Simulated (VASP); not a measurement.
# CaPd (P4/mmm) in VASP: single point with r2SCAN

Aim: the single point of CaPd with r2SCAN.

Everything below comes from runs of VASP 6.6.1. Logs are shortened: lines on timing, memory, paths and dates and some standing lists are left out, and cuts for length are marked.

## Step 1: The cell of the first run

The structure is tetragonal, space group P4/mmm (No. 123). The conventional cell has a = 3.330 Å, b = 3.330 Å, c = 3.681 Å, α = 90.00°, β = 90.00°, γ = 90.00°. Within 3.9 Å of Ca (site symmetry 4/mmm) lie 8 Pd at 2.99 Å and 6 Ca at 3.33 to 3.68 Å. Pd (site symmetry 4/mmm) has 8 Ca at 2.99 Å and 6 Pd at 3.33 to 3.68 Å within 3.9 Å.

## Step 2: Single point, r2SCAN (strain -0.050 along x and y, +0.050 along z)

The input, POSCAR:

```
CaPd
1.0
    3.3304012060      0.0000000000      0.0000000000
    0.0000000000      3.3304012060      0.0000000000
    0.0000000000      0.0000000000      3.6809697540
Ca Pd
1 1
Direct
    0.0000000000      0.0000000000      0.0000000000
    0.5000000000      0.5000000000      0.5000000000
```

The input, INCAR.step1:

```
PREC     = Accurate       # precision mode
ENCUT    = 520            # plane-wave cutoff, eV
ISMEAR   = 0              # smearing method
SIGMA    = 0.15           # smearing width, eV
LREAL    = False          # projectors in reciprocal space
LASPH    = True           # aspherical terms in the spheres
NELM     = 100            # most SCF steps
NBANDS   = 17             # bands
GGA      = PE             # functional
ALGO     = Normal         # electronic algorithm
EDIFF    = 1E-4           # SCF threshold, eV
LWAVE    = True           # write WAVECAR
LCHARG   = False          # write CHGCAR
```

The input, INCAR.step2:

```
PREC     = Accurate       # precision mode
ENCUT    = 520            # plane-wave cutoff, eV
EDIFF    = 1E-6           # SCF threshold, eV
ISMEAR   = 0              # smearing method
SIGMA    = 0.15           # smearing width, eV
LREAL    = False          # projectors in reciprocal space
LASPH    = True           # aspherical terms in the spheres
NELM     = 100            # most SCF steps
ALGO     = Normal         # electronic algorithm
ISIF     = 2              # what is computed and relaxed
LWAVE    = False          # write WAVECAR
LCHARG   = False          # write CHGCAR
METAGGA  = R2SCAN         # meta-GGA
LMIXTAU  = True         
NBANDS   = 17             # bands
ISTART   = 1
```

The input, KPOINTS:

```
regular mesh
0
Gamma
  14 14 14
```

Potentials or basis: VASP PAW PBE potentials, release 64 (Ca_sv, Pd).

On the command line:

```bash
cat potpaw_PBE.64/Ca_sv/POTCAR potpaw_PBE.64/Pd/POTCAR > POTCAR
cp INCAR.step1 INCAR
mpirun -np 1 vasp_std > vasp.out
cp INCAR.step2 INCAR
mpirun -np 1 vasp_std > vasp.out
```

OUTCAR:

```text
PREC = Accurate
   ENCUT = 520
   EDIFF = 1E-6
   ISMEAR = 0
   LREAL = False
   LASPH = True
   NELM = 100
   ISIF = 2
   METAGGA = R2SCAN
   ISTART = 1

 ion  position               nearest neighbor table
   1  0.000  0.000  0.000-   2 2.99   2 2.99   2 2.99   2 2.99   2 2.99   2 2.99   2 2.99   2 2.99

   2  0.500  0.500  0.500-   1 2.99   1 2.99   1 2.99   1 2.99   1 2.99   1 2.99   1 2.99   1 2.99

  LATTYP: Found a simple tetragonal cell.
 ALAT       =     3.3304012060
 C/A-ratio  =     1.1052631579

  Lattice vectors:

 A1 = (   3.3304012060,   0.0000000000,   0.0000000000)
 A2 = (   0.0000000000,   3.3304012060,   0.0000000000)
 A3 = (   0.0000000000,   0.0000000000,   3.6809697540)

Analysis of symmetry for initial positions (statically):
=====================================================================
 Subroutine PRICEL returns:
 Original cell was already a primitive cell.

 Routine SETGRP: Setting up the symmetry group for a
 simple tetragonal supercell.

 Subroutine GETGRP returns: Found 16 space group operations
 (whereof 16 operations were pure point group operations)
 out of a pool of 16 trial point group operations.

The static configuration has the point symmetry D_4h.

Analysis of symmetry for dynamics (positions and initial velocities):
=====================================================================
 Subroutine PRICEL returns:
 Original cell was already a primitive cell.

 Routine SETGRP: Setting up the symmetry group for a
 simple tetragonal supercell.

 Subroutine GETGRP returns: Found 16 space group operations
 (whereof 16 operations were pure point group operations)
 out of a pool of 16 trial point group operations.

The dynamic configuration has the point symmetry D_4h.

 Subroutine INISYM returns: Found 16 space group operations
 (whereof 16 operations are pure point group operations),
 and found     1 'primitive' translations

----------------------------------------------------------------------------------------

                                     Primitive cell

  volume of cell :      40.8277

  direct lattice vectors                    reciprocal lattice vectors
     3.330401206  0.000000000  0.000000000     0.300264124  0.000000000  0.000000000
     0.000000000  3.330401206  0.000000000     0.000000000  0.300264124  0.000000000
     0.000000000  0.000000000  3.680969754     0.000000000  0.000000000  0.271667541

  length of vectors
     3.330401206  3.330401206  3.680969754     0.300264124  0.300264124  0.271667541

  position of ions in fractional coordinates (direct lattice)
     0.000000000  0.000000000  0.000000000
     0.500000000  0.500000000  0.500000000

  ion indices of the primitive-cell ions
   primitive index   ion index
                 1           1
                 2           2

----------------------------------------------------------------------------------------

 KPOINTS: regular mesh

Automatic generation of k-mesh.
 Grid dimensions read from file:
 generate k-points for:   14   14   14

 Generating k-lattice:

  Cartesian coordinates                     Fractional coordinates (reciprocal lattice)
     0.021447437  0.000000000  0.000000000     0.071428571  0.000000000  0.000000000
     0.000000000  0.021447437  0.000000000     0.000000000  0.071428571  0.000000000
     0.000000000  0.000000000  0.019404824     0.000000000  0.000000000  0.071428571

  Length of vectors
     0.021447437  0.021447437  0.019404824

  Shift w.r.t. Gamma in fractional coordinates (k-lattice)
     0.000000000  0.000000000  0.000000000

 Subroutine IBZKPT returns following result:
 ===========================================

 Found    288 irreducible k-points:

 Following reciprocal coordinates:
            Coordinates               Weight
  0.000000  0.000000  0.000000      1.000000
  0.071429  0.000000  0.000000      4.000000
  0.142857  0.000000  0.000000      4.000000
  0.214286  0.000000  0.000000      4.000000
  0.285714  0.000000  0.000000      4.000000
  0.357143  0.000000  0.000000      4.000000
[... 16 lines left out ...]
  0.285714  0.214286  0.000000      8.000000
  0.357143  0.214286  0.000000      8.000000
 [... further k-points ...]
   k-points           NKPTS =    288   k-points in BZ     NKDIM =    288   number of bands    NBANDS=     17
   number of dos      NEDOS =    301   number of ions     NIONS =      2
   total plane-waves  NPLWV =  21952
   dimension x,y,z NGX =    28 NGY =   28 NGZ =   28
   dimension x,y,z NGXF=    56 NGYF=   56 NGZF=   56
   ions per type =               1   1
   NGX,Y,Z   is equivalent  to a cutoff of  13.98, 13.98, 12.65 a.u.
   NGXF,Y,Z  is equivalent  to a cutoff of  27.95, 27.95, 25.29 a.u.
 SYSTEM =  unknown system
   PREC   = accura    normal or accurate (medium, high low for compatibility)
   ISTART =      1    job   : 0-new  1-cont  2-samecut
   ICHARG =      0    charge: 1-file 2-atom 10-const
   ISPIN  =      1    spin polarized calculation?
   LNONCOLLINEAR =      F non collinear calculations
   LSORBIT =      F    spin-orbit coupling
   LASPH  =      T    aspherical Exc in radial PAW
   ENCUT  =  520.0 eV  38.22 Ry    6.18 a.u.   6.19  6.19  6.84*2*pi/ulx,y,z
   NELM   =    100;   NELMIN=  2; NELMDL=  0     # of ELM steps
   EDIFF  = 0.1E-05   stopping-criterion for ELM
   LREAL  =      F    real-space projection
   EDIFFG = 0.1E-04   stopping-criterion for IOM
   NSW    =      0    number of steps for IOM
   IBRION =     -1    ionic relax: 0-MD 1-quasi-New 2-CG
   NFREE  =      0    steps in history (QN), initial steepest desc. (CG)
   ISIF   =      2    stress and relaxation
   ISYM   =      2    0-nonsym 1-usesym 2-fastsym
   POTIM  = 0.5000    time-step for ionic-motion
   TEBEG  =    0.0;   TEEND  =   0.0 temperature during run
   PSTRESS=    0.0 pullay stress
   NELECT =      20.0000    total number of electrons
   NUPDOWN=      -1.0000    fix difference up-down
   EMIN   =  10.00;   EMAX   =-10.00  energy-range for DOS
   EFERMI =   0.00;   METHOD = LEGACY
   ISMEAR =     0;   SIGMA  =   0.15  broadening in eV -4-tet -1-fermi 0-gaus
   EFERMI_NEDOS =   21; number of points for ismear=-14 and -15
   IALGO  =     38    algorithm
   IMIX   =      4    mixing-type and parameters
     AMIX     =   0.40;   BMIX     =  1.00
     AMIX_MAG =   1.60;   BMIX_MAG =  1.00
  volume/ion in A,a.u.               =      20.41       137.76
  Fermi-wavevector in a.u.,A,eV,Ry     =   1.290525  2.438738 22.659883  1.665454
  Thomas-Fermi vector in A             =   2.422351
   LORBIT       =      0    0 simple, 1 ext, 2 COOP (PROOUT), +10 PAW based schemes
   METAGGA = R2SCAN    functional components
   LHFCALC =     F    Hartree Fock is set to
   AEXX    =    0.0000 exact exchange contribution
   IVDW    =     0    specifies the selected vdW correction
   LEPSILON=     F    determine dielectric tensor
   LRPA    =     F    only Hartree local field effects (RPA)
 non-spin polarized calculation
 Gauss-broadening in eV      SIGMA  =   0.15
  energy-cutoff  :      520.00
  volume of cell :       40.83
 maximum number of plane-waves:      1128
 NGX is ok and might be reduce to    28
   NGX = 13   NGY = 13   NGZ = 13

 number of electron      19.9999998 magnetization

 Free energy of the ion-electron system (eV)
  ---------------------------------------------------
  ext. energy  EPLUGINS =         0.00000000
  ---------------------------------------------------
  free energy    TOTEN  =       -31.23859884 eV

  energy without entropy =      -31.22695418  energy(sigma->0) =      -31.23277651

 E-fermi :   5.9927     XC(G=0): -11.4499

 val. band max:        5.9895423160   @ k =   0.5000   0.0000   0.0000
 cond. band min:       6.0010888089   @ k =   0.5000   0.5000   0.5000
 fundamental gap:      0.0115464929
 Fermi energy:         5.9927223161

 k-point     1 :       0.0000    0.0000    0.0000
  band No.  band energies     occupation
      1     -36.3352      2.00000
      2     -16.3947      2.00000
      3     -16.3733      2.00000
      4     -16.3733      2.00000
      5       0.3272      2.00000
      6       2.0734      2.00000
[... 9 lines left out ...]
     16      12.4392      0.00000
     17      15.0177      0.00000

 k-point     2 :       0.0714    0.0000    0.0000
  band No.  band energies     occupation
      1     -36.3333      2.00000
      2     -16.3935      2.00000
      3     -16.3932      2.00000
      4     -16.3718      2.00000
      5       0.4189      2.00000
      6       2.1050      2.00000
[... 9 lines left out ...]
     16      13.2254      0.00000
     17      14.6569      0.00000

 k-point     3 :       0.1429    0.0000    0.0000
  band No.  band energies     occupation
      1     -36.3280      2.00000
      2     -16.4500      2.00000
      3     -16.3888      2.00000
      4     -16.3676      2.00000
      5       0.6859      2.00000
      6       2.1839      2.00000
[... 9 lines left out ...]
     16      13.8662      0.00000
     17      14.2041      0.00000

 k-point     4 :       0.2143    0.0000    0.0000
  band No.  band energies     occupation
      1     -36.3204      2.00000
      2     -16.5306      2.00000
      3     -16.3825      2.00000
      4     -16.3616      2.00000
      5       1.1008      2.00000
      6       2.2896      2.00000
[... 9 lines left out ...]
     16      13.1488      0.00000
     17      15.2597      0.00000
[... 343 lines left out ...]
      1     -36.3062      2.00000
      2     -16.5231      2.00000
      3     -16.5007      2.00000
      4     -16.3680      2.00000
      5       1.7134      2.00000
      6       2.5367      2.00000
[... 9 lines left out ...]
     16      13.7841      0.00000
     17      15.3868      0.00000

 k-point    23 :       0.2857    0.2143    0.0000
  band No.  band energies     occupation
      1     -36.2980      2.00000
      2     -16.5973      2.00000
      3     -16.4999      2.00000
      4     -16.3597      2.00000
      5       2.0247      2.00000
      6       2.6436      2.00000
[... 9 lines left out ...]
     16      13.3837      0.00000
     17      15.7728      0.00000

 k-point    24 :       0.3571    0.2143    0.0000
  band No.  band energies     occupation
      1     -36.2906      2.00000
      2     -16.6713      2.00000
      3     -16.4910      2.00000
      4     -16.3521      2.00000
      5       2.2500      2.00000
      6       2.7154      2.00000
[... 9 lines left out ...]
     16      13.1853      0.00000
     17      16.3996      0.00000

 [... further k-points ...]

------------------------ aborting loop because EDIFF is reached ----------------------------------------

  FORCE on cell =-STRESS in cart. coord.  units (eV):
  Direction    XX          YY          ZZ          XY          YZ          ZX
  --------------------------------------------------------------------------------------
  -------------------------------------------------------------------------------------
  Total        1.2900656      1.2900656      0.2844330      0.0000000      0.0000000      0.0000000
  in kB       50.6252312     50.6252312     11.1618242      0.0000000      0.0000000      0.0000000
  external PRESSURE =      37.4707622 kB  Pullay stress =       0.0000000 kB

 VOLUME and BASIS-vectors are now :
 -----------------------------------------------------------------------------
  energy-cutoff  :      520.00
  volume of cell :       40.83
      direct lattice vectors                 reciprocal lattice vectors
     3.330401206  0.000000000  0.000000000     0.300264124  0.000000000  0.000000000
     0.000000000  3.330401206  0.000000000     0.000000000  0.300264124  0.000000000
     0.000000000  0.000000000  3.680969754     0.000000000  0.000000000  0.271667541

 POSITION                                       TOTAL-FORCE (eV/Angst)
 -----------------------------------------------------------------------------------
      0.00000      0.00000      0.00000         0.000000      0.000000      0.000000
      1.66520      1.66520      1.84048         0.000000      0.000000      0.000000
 -----------------------------------------------------------------------------------
    total drift:                                0.000000      0.000000      0.000000

  FREE ENERGIE OF THE ION-ELECTRON SYSTEM (eV)
  ---------------------------------------------------
  free  energy   TOTEN  =       -31.2385988414 eV

  energy  without entropy=      -31.2269541784  energy(sigma->0) =      -31.23277651
```

Wall time 8.8 min (1 thread of Intel Xeon Platinum 8375C at 2.90GHz (Ice Lake), shared host); peak memory 0.34 GiB.

What came out:

| Quantity | Value |
| --- | --- |
| Free energy | -31.2386 eV |
| Pressure | 3.7 GPa |
| Band gap on the k mesh | zero (bands 10 and 11 overlap by 1.82 eV) |

Caveat: the cell differs from its parent crystal (strain -0.050 along x and y, +0.050 along z); the cell stands under pressure; the PAW data sets were made with another functional, which shifts forces and pressure a little.
